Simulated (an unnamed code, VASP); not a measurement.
# Cross-check of AlAs between VASP and the unnamed code

Wanted: the spread between two codes on one cell, functional and k mesh. The cell comes out of the VASP series on this material, whose earlier steps may have relaxed, scaled or displaced it; both programs get it as it stands.

Main program and level: unnamed code; plane waves, with VASP 6.6.1 beside it; relaxation of cell and atoms at LDA.

### Step 1. Starting point

It takes space group F-43m (No. 216, cubic). The conventional cell has a = 5.638 Å, b = 5.638 Å, c = 5.638 Å, α = 90.00°, β = 90.00°, γ = 90.00°. As has 4 Al at 2.44 Å nearest. Al has 4 As at 2.44 Å nearest. Farther neighbours are not listed.

Coordinates:

```
As Al
1.0
     0.00000    2.81902    2.81902
     2.81902    0.00000    2.81902
     2.81902    2.81902    0.00000
As Al
1 1
Direct
  0.75000 0.75000 0.75000
  0.00000 0.00000 0.00000
```

### Step 2. VASP: relaxation of cell and atoms, LDA

The relaxed volume is the usual yardstick between codes: its relative difference is about their pressure difference at one cell divided by the bulk modulus.

Lines of VASP's logs that name or quote its potential files are left out.

Input file INCAR:

```
SYSTEM = AlAs
PREC = Accurate
ENCUT = 450
EDIFF = 1E-06
NELM = 100
ISMEAR = 0
SIGMA = 0.03
LREAL = .FALSE.
ALGO = Normal
GGA = CA
NBANDS = 10
LORBIT = 11
LWAVE = .FALSE.
LCHARG = .FALSE.
KPAR = 8
IBRION = 2
NSW = 50
ISIF = 3
EDIFFG = -0.006
```

Input file POSCAR:

```
AlAs
1.0
    0.0000000000      2.8190173111      2.8190173111
    2.8190173111      0.0000000000      2.8190173111
    2.8190173111      2.8190173111      0.0000000000
As Al
1 1
Direct
    0.7500000000      0.7500000000      0.7500000000
    0.0000000000      0.0000000000      0.0000000000
```

Input file KPOINTS:

```
Automatic mesh
0
Gamma
6 6 6
0 0 0
```

The projector-augmented-wave data sets are As and Al (LDA family, release 64).

On the command line:

```
> mpirun -np 8 vasp_std
```

Numbers of over 12 decimals in the logs are rounded to 6 here.

Output:

```text
[banner, memory and clock lines left out]
running    8 mpi-ranks, on    1 nodes
 distrk:  each k-point on    1 cores,    8 groups
 distr:  one band on    1 cores,    1 groups

 POSCAR found type information on POSCAR AsAl
 POSCAR found :  2 types and       2 ions
|                                                                             |
|           W    W    AA    RRRRR   N    N  II  N    N   GGGG   !!!           |
|           W    W   A  A   R    R  NN   N  II  NN   N  G    G  !!!           |
|           W    W  A    A  R    R  N N  N  II  N N  N  G       !!!           |
|           W WW W  AAAAAA  RRRRR   N  N N  II  N  N N  G  GGG   !            |
|           WW  WW  A    A  R   R   N   NN  II  N   NN  G    G                |
|           W    W  A    A  R    R  N    N  II  N    N   GGGG   !!!           |
|                                                                             |
|     For optimal performance we recommend to set                             |
|       NCORE = 2 up to number-of-cores-per-socket                            |
|     NCORE specifies how many cores store one orbital (NPAR=cpu/NCORE).      |
|     This setting can greatly improve the performance of VASP for DFT.       |
|     The default, NCORE=1 might be grossly inefficient on modern             |
|     multi-core architectures or massively parallel machines. Do your        |
|     Unfortunately you need to use the default for GW and RPA                |
|     calculations (for HF NCORE is supported but not extensively tested      |
|     yet).                                                                   |
|                                                                             |

 LDA part: xc-table for (Slater(with rela. corr.)+CA(PZ))
 , standard interpolation
 POSCAR, INCAR and KPOINTS ok, starting setup
 FFT: planning ... GRIDC
 FFT: planning ... GRID_SOFT
 FFT: planning ... GRID
 WAVECAR not read
 entering main loop
       N       E                     dE             d eps       ncg     rms          rms(c)
DAV:   1     0.121756868977E+02    0.12176E+02   -0.27603E+03   320   0.533E+02
DAV:   2    -0.992733265478E+01   -0.22103E+02   -0.21327E+02   442   0.889E+01
DAV:   3    -0.108215821005E+02   -0.89425E+00   -0.89280E+00   400   0.176E+01
DAV:   4    -0.108269838171E+02   -0.54017E-02   -0.54013E-02   388   0.171E+00
DAV:   5    -0.108270523415E+02   -0.68524E-04   -0.68524E-04   388   0.191E-01    0.341E+00
DAV:   6    -0.105650003121E+02    0.26205E+00   -0.43037E-01   350   0.255E+00    0.192E+00
DAV:   7    -0.105063053331E+02    0.58695E-01   -0.19743E-01   374   0.182E+00    0.668E-01
DAV:   8    -0.105027193012E+02    0.35860E-02   -0.13999E-02   346   0.582E-01    0.927E-02
DAV:   9    -0.105026786559E+02    0.40645E-04   -0.76086E-04   366   0.150E-01    0.424E-02
DAV:  10    -0.105026909435E+02   -0.12288E-04   -0.36075E-05   354   0.329E-02    0.109E-02
DAV:  11    -0.105026922187E+02   -0.12751E-05   -0.26527E-06   372   0.949E-03    0.619E-03
DAV:  12    -0.105026918615E+02    0.35712E-06   -0.15413E-06   216   0.515E-03
   1 F= -.10502692E+02 E0= -.10502692E+02  d E =-.105027E+02
 curvature:   0.00 expect dE= 0.000E+00 dE for cont linesearch  0.000E+00
 trial: gam= 0.00000 g(F)=  0.131E-47 g(S)=  0.776E-07 ort = 0.000E+00 (trialstep = 0.100E+01)
 search vector abs. value=  0.777E-07
 reached required accuracy - stopping structural energy minimisation
```

OUTCAR, selected parts (step 2):

```text
ion  position               nearest neighbor table
   1  0.750  0.750  0.750-   2 2.44   2 2.44   2 2.44   2 2.44
   2  0.000  0.000  0.000-   1 2.44   1 2.44   1 2.44   1 2.44

  LATTYP: Found a face centered cubic cell.
 ALAT       =     5.6380346222

 Subroutine GETGRP returns: Found 24 space group operations
 (whereof 24 operations were pure point group operations)

The static configuration has the point symmetry T_d .

 Found     16 irreducible k-points:

   k-points           NKPTS =     16   k-points in BZ     NKDIM =     16   number of bands    NBANDS=     10

   dimension x,y,z NGX =    28 NGY =   28 NGZ =   28
   dimension x,y,z NGXF=    56 NGYF=   56 NGZF=   56

   ENCUT  =  450.0 eV  33.07 Ry    5.75 a.u.   6.90  6.90  6.90*2*pi/ulx,y,z

   NELECT =       8.0000    total number of electrons

 k-points in reciprocal lattice and weights: Automatic mesh
   0.00000000  0.00000000  0.00000000       0.005
   0.16666667  0.00000000  0.00000000       0.037
   0.33333333  0.00000000  0.00000000       0.037
   0.50000000  0.00000000  0.00000000       0.019
   0.16666667  0.16666667  0.00000000       0.028
   0.33333333  0.16666667  0.00000000       0.111
   0.50000000  0.16666667  0.00000000       0.111
  -0.33333333  0.16666667  0.00000000       0.111
  -0.16666667  0.16666667  0.00000000       0.056
[...]
-0.33333333  0.33333333  0.16666667       0.111
  -0.33333333  0.50000000  0.16666667       0.056

 average (electrostatic) potential at core
       1 -52.8826       2 -74.2600

 E-fermi :   4.0473

 k-point     1 :       0.0000    0.0000    0.0000
  band No.  band energies     occupation
      1      -8.0701      2.00000
      2       3.8925      2.00000
      3       3.8925      2.00000
      4       3.8925      2.00000
      5       5.8693      0.00000
      6       8.1542      0.00000
      7       8.1542      0.00000
      8       8.1542      0.00000
      9      12.5818      0.00000
    ...

 k-point     2 :       0.1667    0.0000    0.0000
  band No.  band energies     occupation
      1      -7.7981      2.00000
      2       1.7570      2.00000
      3       3.6257      2.00000
      4       3.6257      2.00000
      5       6.6560      0.00000
      6       8.5932      0.00000
      7       8.5932      0.00000
      8       9.0432      0.00000
      9      12.1208      0.00000
    ...

 k-point     3 :       0.3333    0.0000    0.0000
  band No.  band energies     occupation
      1      -7.1083      2.00000
      2      -0.6667      2.00000
      3       3.2214      2.00000
      4       3.2214      2.00000
      5       6.1869      0.00000
      6       8.7213      0.00000
      7       8.7213      0.00000
      8      11.3042      0.00000
      9      12.9330      0.00000
    ...

  Total       -0.0010357     -0.0010357     -0.0010357     -0.0000000      0.0000000      0.0000000
  in kB       -0.0370347     -0.0370347     -0.0370347     -0.0000000      0.0000000      0.0000000
  external PRESSURE =      -0.0370347 kB  Pullay stress =       0.0000000 kB

  energy-cutoff  :      450.00
  volume of cell :       44.80
      direct lattice vectors                 reciprocal lattice vectors
     0.000000000  2.819017311  2.819017311    -0.177366772  0.177366772  0.177366772
     2.819017311  0.000000000  2.819017311     0.177366772 -0.177366772  0.177366772
     2.819017311  2.819017311  0.000000000     0.177366772  0.177366772 -0.177366772

 POSITION                                       TOTAL-FORCE (eV/Angst)
 -----------------------------------------------------------------------------------
      4.22853      4.22853      4.22853         0.000000      0.000000      0.000000
      0.00000      0.00000      0.00000        -0.000000     -0.000000     -0.000000
 -----------------------------------------------------------------------------------
    total drift:                               -0.000000     -0.000000     -0.000000

  FREE ENERGIE OF THE ION-ELECTRON SYSTEM (eV)
  ---------------------------------------------------
  free  energy   TOTEN  =       -10.5026918615 eV

  energy  without entropy=      -10.5026918615  energy(sigma->0) =      -10.50269186

 reached required accuracy - stopping structural energy minimisation

 total charge
# of ion       s       p       d       tot
------------------------------------------
    1        1.200   1.702   0.025   2.927
    2        0.411   0.380   0.000   0.790
--------------------------------------------------
tot          1.611   2.082   0.025   3.717

[... 3 further parts left out ...]
```

CONTCAR:

```
AlAs
   1.00000000000000
     0.0000000000000000    2.8190173111000001    2.8190173111000001
     2.8190173111000001    0.0000000000000000    2.8190173111000001
     2.8190173111000001    2.8190173111000001    0.0000000000000000
  As              Al
     1     1
Direct
     0.7500000000000000    0.7500000000000000    0.7500000000000000
     0.0000000000000000    0.0000000000000000    0.0000000000000000
```

The run keeps the 24 symmetry operations of its start, so it cannot find a distortion of lower symmetry.

### Step 3. The unnamed code: relaxation of cell and atoms, LDA

The unnamed code runs on its default PAW (the set named soft_2) files.

The same cell, functional (in two slightly different forms), mesh and smearing now go to the unnamed code, which takes its cutoff from its data sets.

Input file input.yaml:

```yaml
crystal:
  lattice:
    - [0.0, 2.8190173111, 2.8190173111]
    - [2.8190173111, 0.0, 2.8190173111]
    - [2.8190173111, 2.8190173111, 0.0]
  atoms:
    - { symbol: As, position: [0.75, 0.75, 0.75] }
    - { symbol: Al, position: [0.0, 0.0, 0.0] }
hamiltonian:
  xc: lda
  pseudopotentials: { kind: paw }
kpoints:
  mp_grid: { grid: [6, 6, 6] }
scf:
  occupations: { method: gaussian, width: 0.03 }
relax:
  f_tol: 0.01
  max_steps: 60
  cell: { stress_tol: 0.05 }
output:
  forces: true
  stress: true
```

On the command line:

```
> dft run input.yaml --threads 4 --pin off --max-ram 9216MiB --backend cpu --events-out ev --progress --plain --runs-dir out
```

Output:

```text
Engine: dft, aarch64-unknown-linux-gnu
Pseudopotentials: kind: paw
Pseudopotential: As, paw, valence charge 15, recommended cutoff 420 eV (normal), As.paw
Pseudopotential: Al, paw, valence charge 3, recommended cutoff 420 eV (normal), Al.paw
Functional definition: SPW92
  exchange = slater_x
  correlation = pw_c
Crystal: 2 atoms, lattice volume = 44.805 Å³
Basis set: ecut = 420 eV, 893 PW (Γ)
Bands: 13, of which v1, the nominal top of the filled ones, is band 9 counted from 1 (8 counted from 0)
Symmetry: 24 space group operations
Space group: F-43m (ITA 216), of the structure as read, at distance tolerance 3.6e-5 Å
k-points: 16 of 216 (time reversal used)
Non-local potential: As, projectors of the file, l = 0: 2, l = 1: 2, l = 2: 3, l = 3: 1
Non-local potential: Al, projectors of the file, l = 0: 2, l = 1: 2, l = 2: 1
PAW form: soft (Blöchl's): semilocal exchange-correlation on the pseudo side does not see the compensation charge
PAW frozen core: As, regenerated for the run's functional, and the local potential with it (the file was generated under x = pbe(κ = 0.804, μ = 0.219515), c = pbe(β = 0.066725))
PAW frozen core: Al, regenerated for the run's functional, and the local potential with it (the file was generated under x = pbe(κ = 0.804, μ = 0.219515), c = pbe(β = 0.066725))
PAW one-centre angular grid: As, 590 points (default); XC on 64 Gauss nodes
PAW one-centre angular grid: Al, 110 points (default); XC on 64 Gauss nodes
Initial density: superposition of atomic densities (neutral atoms: chi_scale 0, normalization atom), corrected by the library's trained network
Initial wavefunctions: pseudopotential atomic-orbital guess
Functional: x = slater, c = lda
SCF iter   1: F=—  HF=-5287.479287 eV  |F-HF|=—  |Δ(HF+E_count)|=         —  Δρ=3.90e-3  dr2=3.42e-3  ethr=1.77e-3  ⟨swp⟩=5.8  Hψ=1282  notcnv=0
preconditioner: auto → none  [insulator: Δε(μ)=1.323 eV  Ē_g=9.919 eV  σ=0.030 eV  W_gap=1.00  n_scr=14 (ndim 8)  ℏωp=15.7 eV  f_vac=0.005  D(μ)=0.00/eV (n_scr^D=0)  ε∞_Penn≈3.5]
SCF iter   2: F=—  HF=-5287.478426 eV  |F-HF|=—  |Δ(HF+E_count)|=   8.61e-4  Δρ=1.92e-3  dr2=7.61e-4  ethr=1.90e-5  ⟨swp⟩=1.4  Hψ=357  notcnv=0
SCF iter   3: F=—  HF=-5287.478322 eV  |F-HF|=—  |Δ(HF+E_count)|=   1.04e-4  Δρ=1.32e-4  dr2=7.25e-6  ethr=4.23e-6  ⟨swp⟩=1.5  Hψ=249  notcnv=0
SCF iter   4: F=—  HF=-5287.478319 eV  |F-HF|=—  |Δ(HF+E_count)|=   3.19e-6  Δρ=1.56e-5  dr2=6.49e-8  ethr=4.03e-8  ⟨swp⟩=2.0  Hψ=349  notcnv=0
iter 5 did not close the SCF: its close was put off for the readings that it lacked (scf_convergence_deferred on its scf_iter line)
SCF iter   5: F=-5287.478319 eV  HF=-5287.478319 eV  |F-HF|=6.52e-8  |Δ(HF+E_count)|=   5.62e-7  Δρ=1.02e-5  dr2=2.95e-8  ethr=3.60e-10  ⟨swp⟩=2.1  Hψ=356  notcnv=0
SCF iter   6: F=-5287.478319 eV  HF=-5287.478319 eV  |F-HF|=3.07e-9  |Δ(HF+E_count)|=   2.78e-8  Δρ=3.06e-6  dr2=3.36e-9  ethr=1.64e-10  ⟨swp⟩=2.0  Hψ=712  notcnv=0
SCF 1 converged in 6 iterations: F = -5287.478319 eV  dr2 = 3.36e-9
  greatest PAW one-centre occupation: 0.999 electrons in one spin orbital (limit 2), on the As atom at site 0 (counted from 0), in its partial waves of l = 2
relax step   1: F+E_penalty+E_count = -5287.47831862 eV  Δ(F+E_penalty+E_count) = +0.000e0 eV  max|allowed force component| = 1.174e-16 eV/Å  Δτ_max = 0.0000 Å  P = -0.342 GPa  Ω = 44.805 Å³  (6 SCF iters, dr2 threshold 1.00e-7 eV, accepted)
[...]
relax step   2: F+E_penalty+E_count = -5287.47856831 eV  Δ(F+E_penalty+E_count) = -2.497e-4 eV  max|allowed force component| = 3.036e-17 eV/Å  Δτ_max = 0.0000 Å  P = -0.048 GPa  Ω = 44.630 Å³  energy of the carried Pulay correction = +3.662e-5 eV  (4 SCF iters, dr2 threshold 2.00e-7 eV, accepted)
[...]
relax step   3: F+E_penalty+E_count = -5287.47852113 eV  Δ(F+E_penalty+E_count) = +4.718e-5 eV  max|allowed force component| = 3.437e-17 eV/Å  Δτ_max = 0.0000 Å  P = -0.049 GPa  Ω = 44.630 Å³  stress off target by 4.88e-2 GPa  SCF on the basis re-selected at this cell (its energy is not comparable with the rows above)  (4 SCF iters)
basis re-selected at this cell: Δ(F+E_penalty+E_count) = +4.718e-5 eV, ΔP = -0.001 GPa vs the last step (what re-selecting the basis moved, of the pressure what is left beyond the Pulay correction that the steps carried, after the strain that the cell walked since its last selection, with what the two solves' SCF thresholds leave and, on support functions, any second-order correction that the steps lacked; it is no m [...]
SCF converged after 4 iterations
Free energy (F): -5287.478521 eV
Harris-Foulkes:  -5287.478521 eV  (|F-HF|=2.73e-12)
Internal energy: -5287.478521 eV  (E = F + TS)
E sigma→0 (E₀):  -5287.478521 eV
Fermi energy:    6.962141 eV
--- Per-component energies (eV) ---
  E_band       = -269.456545
  E_kinetic    = 127.839484
  E_local      = -2110.277017  (includes V_loc(G=0)·N_el)
  E_nonlocal   = -654.083167
  E_hartree    = 1127.149221
  E_xc         = -118.623677
  E_vxc        = -109.345497  (∫ρ·V_xc dr)
  E_paw        = -2197.492672  (= ΣΔE_a)
  E_vpaw       = 222.111232  (= ΣTr[D̂ρ^β])
  E_aug_tail   = 0.000003  (compensation charges beyond the density's cutoff)
  E_ewald      = -1464.121642
  E_core_change = 2.130947  (= ΣΔE_core)
  E_smearing   = -0.000000  (= −TS)
  E_closure    = 0.000000  (closes the sum)
  Σ components = -5287.478521   (vs F -5287.478521, Δ=0.00e0)
--- Forces (eV/Å), atoms counted from 1 ---
  atom   1  As     0.00000000     0.00000000    -0.00000000
  atom   2  Al    -0.00000000     0.00000000     0.00000000
  max |Σ_I F_I| component: 6.08e-17 eV/Å
--- Stress (GPa, compression-positive) ---
       -0.048777       0.000000       0.000000
        0.000000      -0.048777       0.000000
        0.000000       0.000000      -0.048777
  P = ⅓ Tr σ = -0.0488 GPa (-0.488 kbar)
--- Relaxed structure (2 steps of the walk, 2 accepted, 1 SCFs on fresh bases) ---
  F+E_penalty+E_count = -5287.47852113 eV   max|allowed force component| = 3.437e-17 eV/Å   (the final SCF, on the basis selected at the relaxed cell)
  cell:  # Å, volume = 44.6300 Å³
    - [0, 2.815349, 2.815349]
    - [2.815349, 0, 2.815349]
    - [2.815349, 2.815349, 0]
  atoms:
    - { symbol: As, position: [0.750000, 0.750000, 0.750000] }
    - { symbol: Al, position: [0, 0, 0] }
```

Elapsed: 0.96 s, on 4 threads of Arm Neoverse V1, shared host; peak memory 0.3 GiB.

### Step 4. Side by side

Known differences besides the PAW data sets themselves: the two LDA forms differ slightly; both relaxations stop at a tolerance, which leaves soft axes loose, and VASP keeps its plane-wave basis; the data sets hold 18 valence electrons in the unnamed code (default PAW (the set named soft_2) files) and 8 in VASP; the cutoff is 420 eV in the unnamed code and 450 eV in VASP; the unnamed code makes its cores anew for this functional, VASP keeps those of its LDA data sets; the unnamed code adds a Pulay correction to the stress that steers its cell, VASP none. Total energies have different zeros and are not compared.

Compared:

```
                                         quantity  unnamed  VASP  difference
                                      volume (Å³)   44.63  44.80     -0.39 %
edge a after relaxation, in the typed setting (Å)   3.982  3.987     -0.13 %
```

The walks stopped with -0.05 GPa left in the unnamed code and 0.00 GPa in VASP; each walk ends within a tolerance, so the volume difference is uncertain by about these residues over the bulk modulus, most in soft cells.

### Step 5. Outcome

```json
{
 "difference in volume (relaxation of cell and atoms, LDA)": "-0.39 %"
}
```

In words: The difference in volume is -0.39 % (relaxation of cell and atoms, LDA), within the 1.2 % picked in this series as the mark of a large difference, as far as the stopping tolerances let one tell. How closely two codes agree says nothing of how well the functional describes the real material.

[Lines on the potential files, build, host, timing and source positions are cut from VASP's logs without a mark.]

[Logs are printed without paths, hosts, clocks, repeated set-up lines and the standing remarks that a program may print on its own settings, such as how far it seeks lower states.]

[Hosts, paths, dates, database ids (printed as entryN), source tags and the programs' standing remarks are cut or masked in the printed files.]
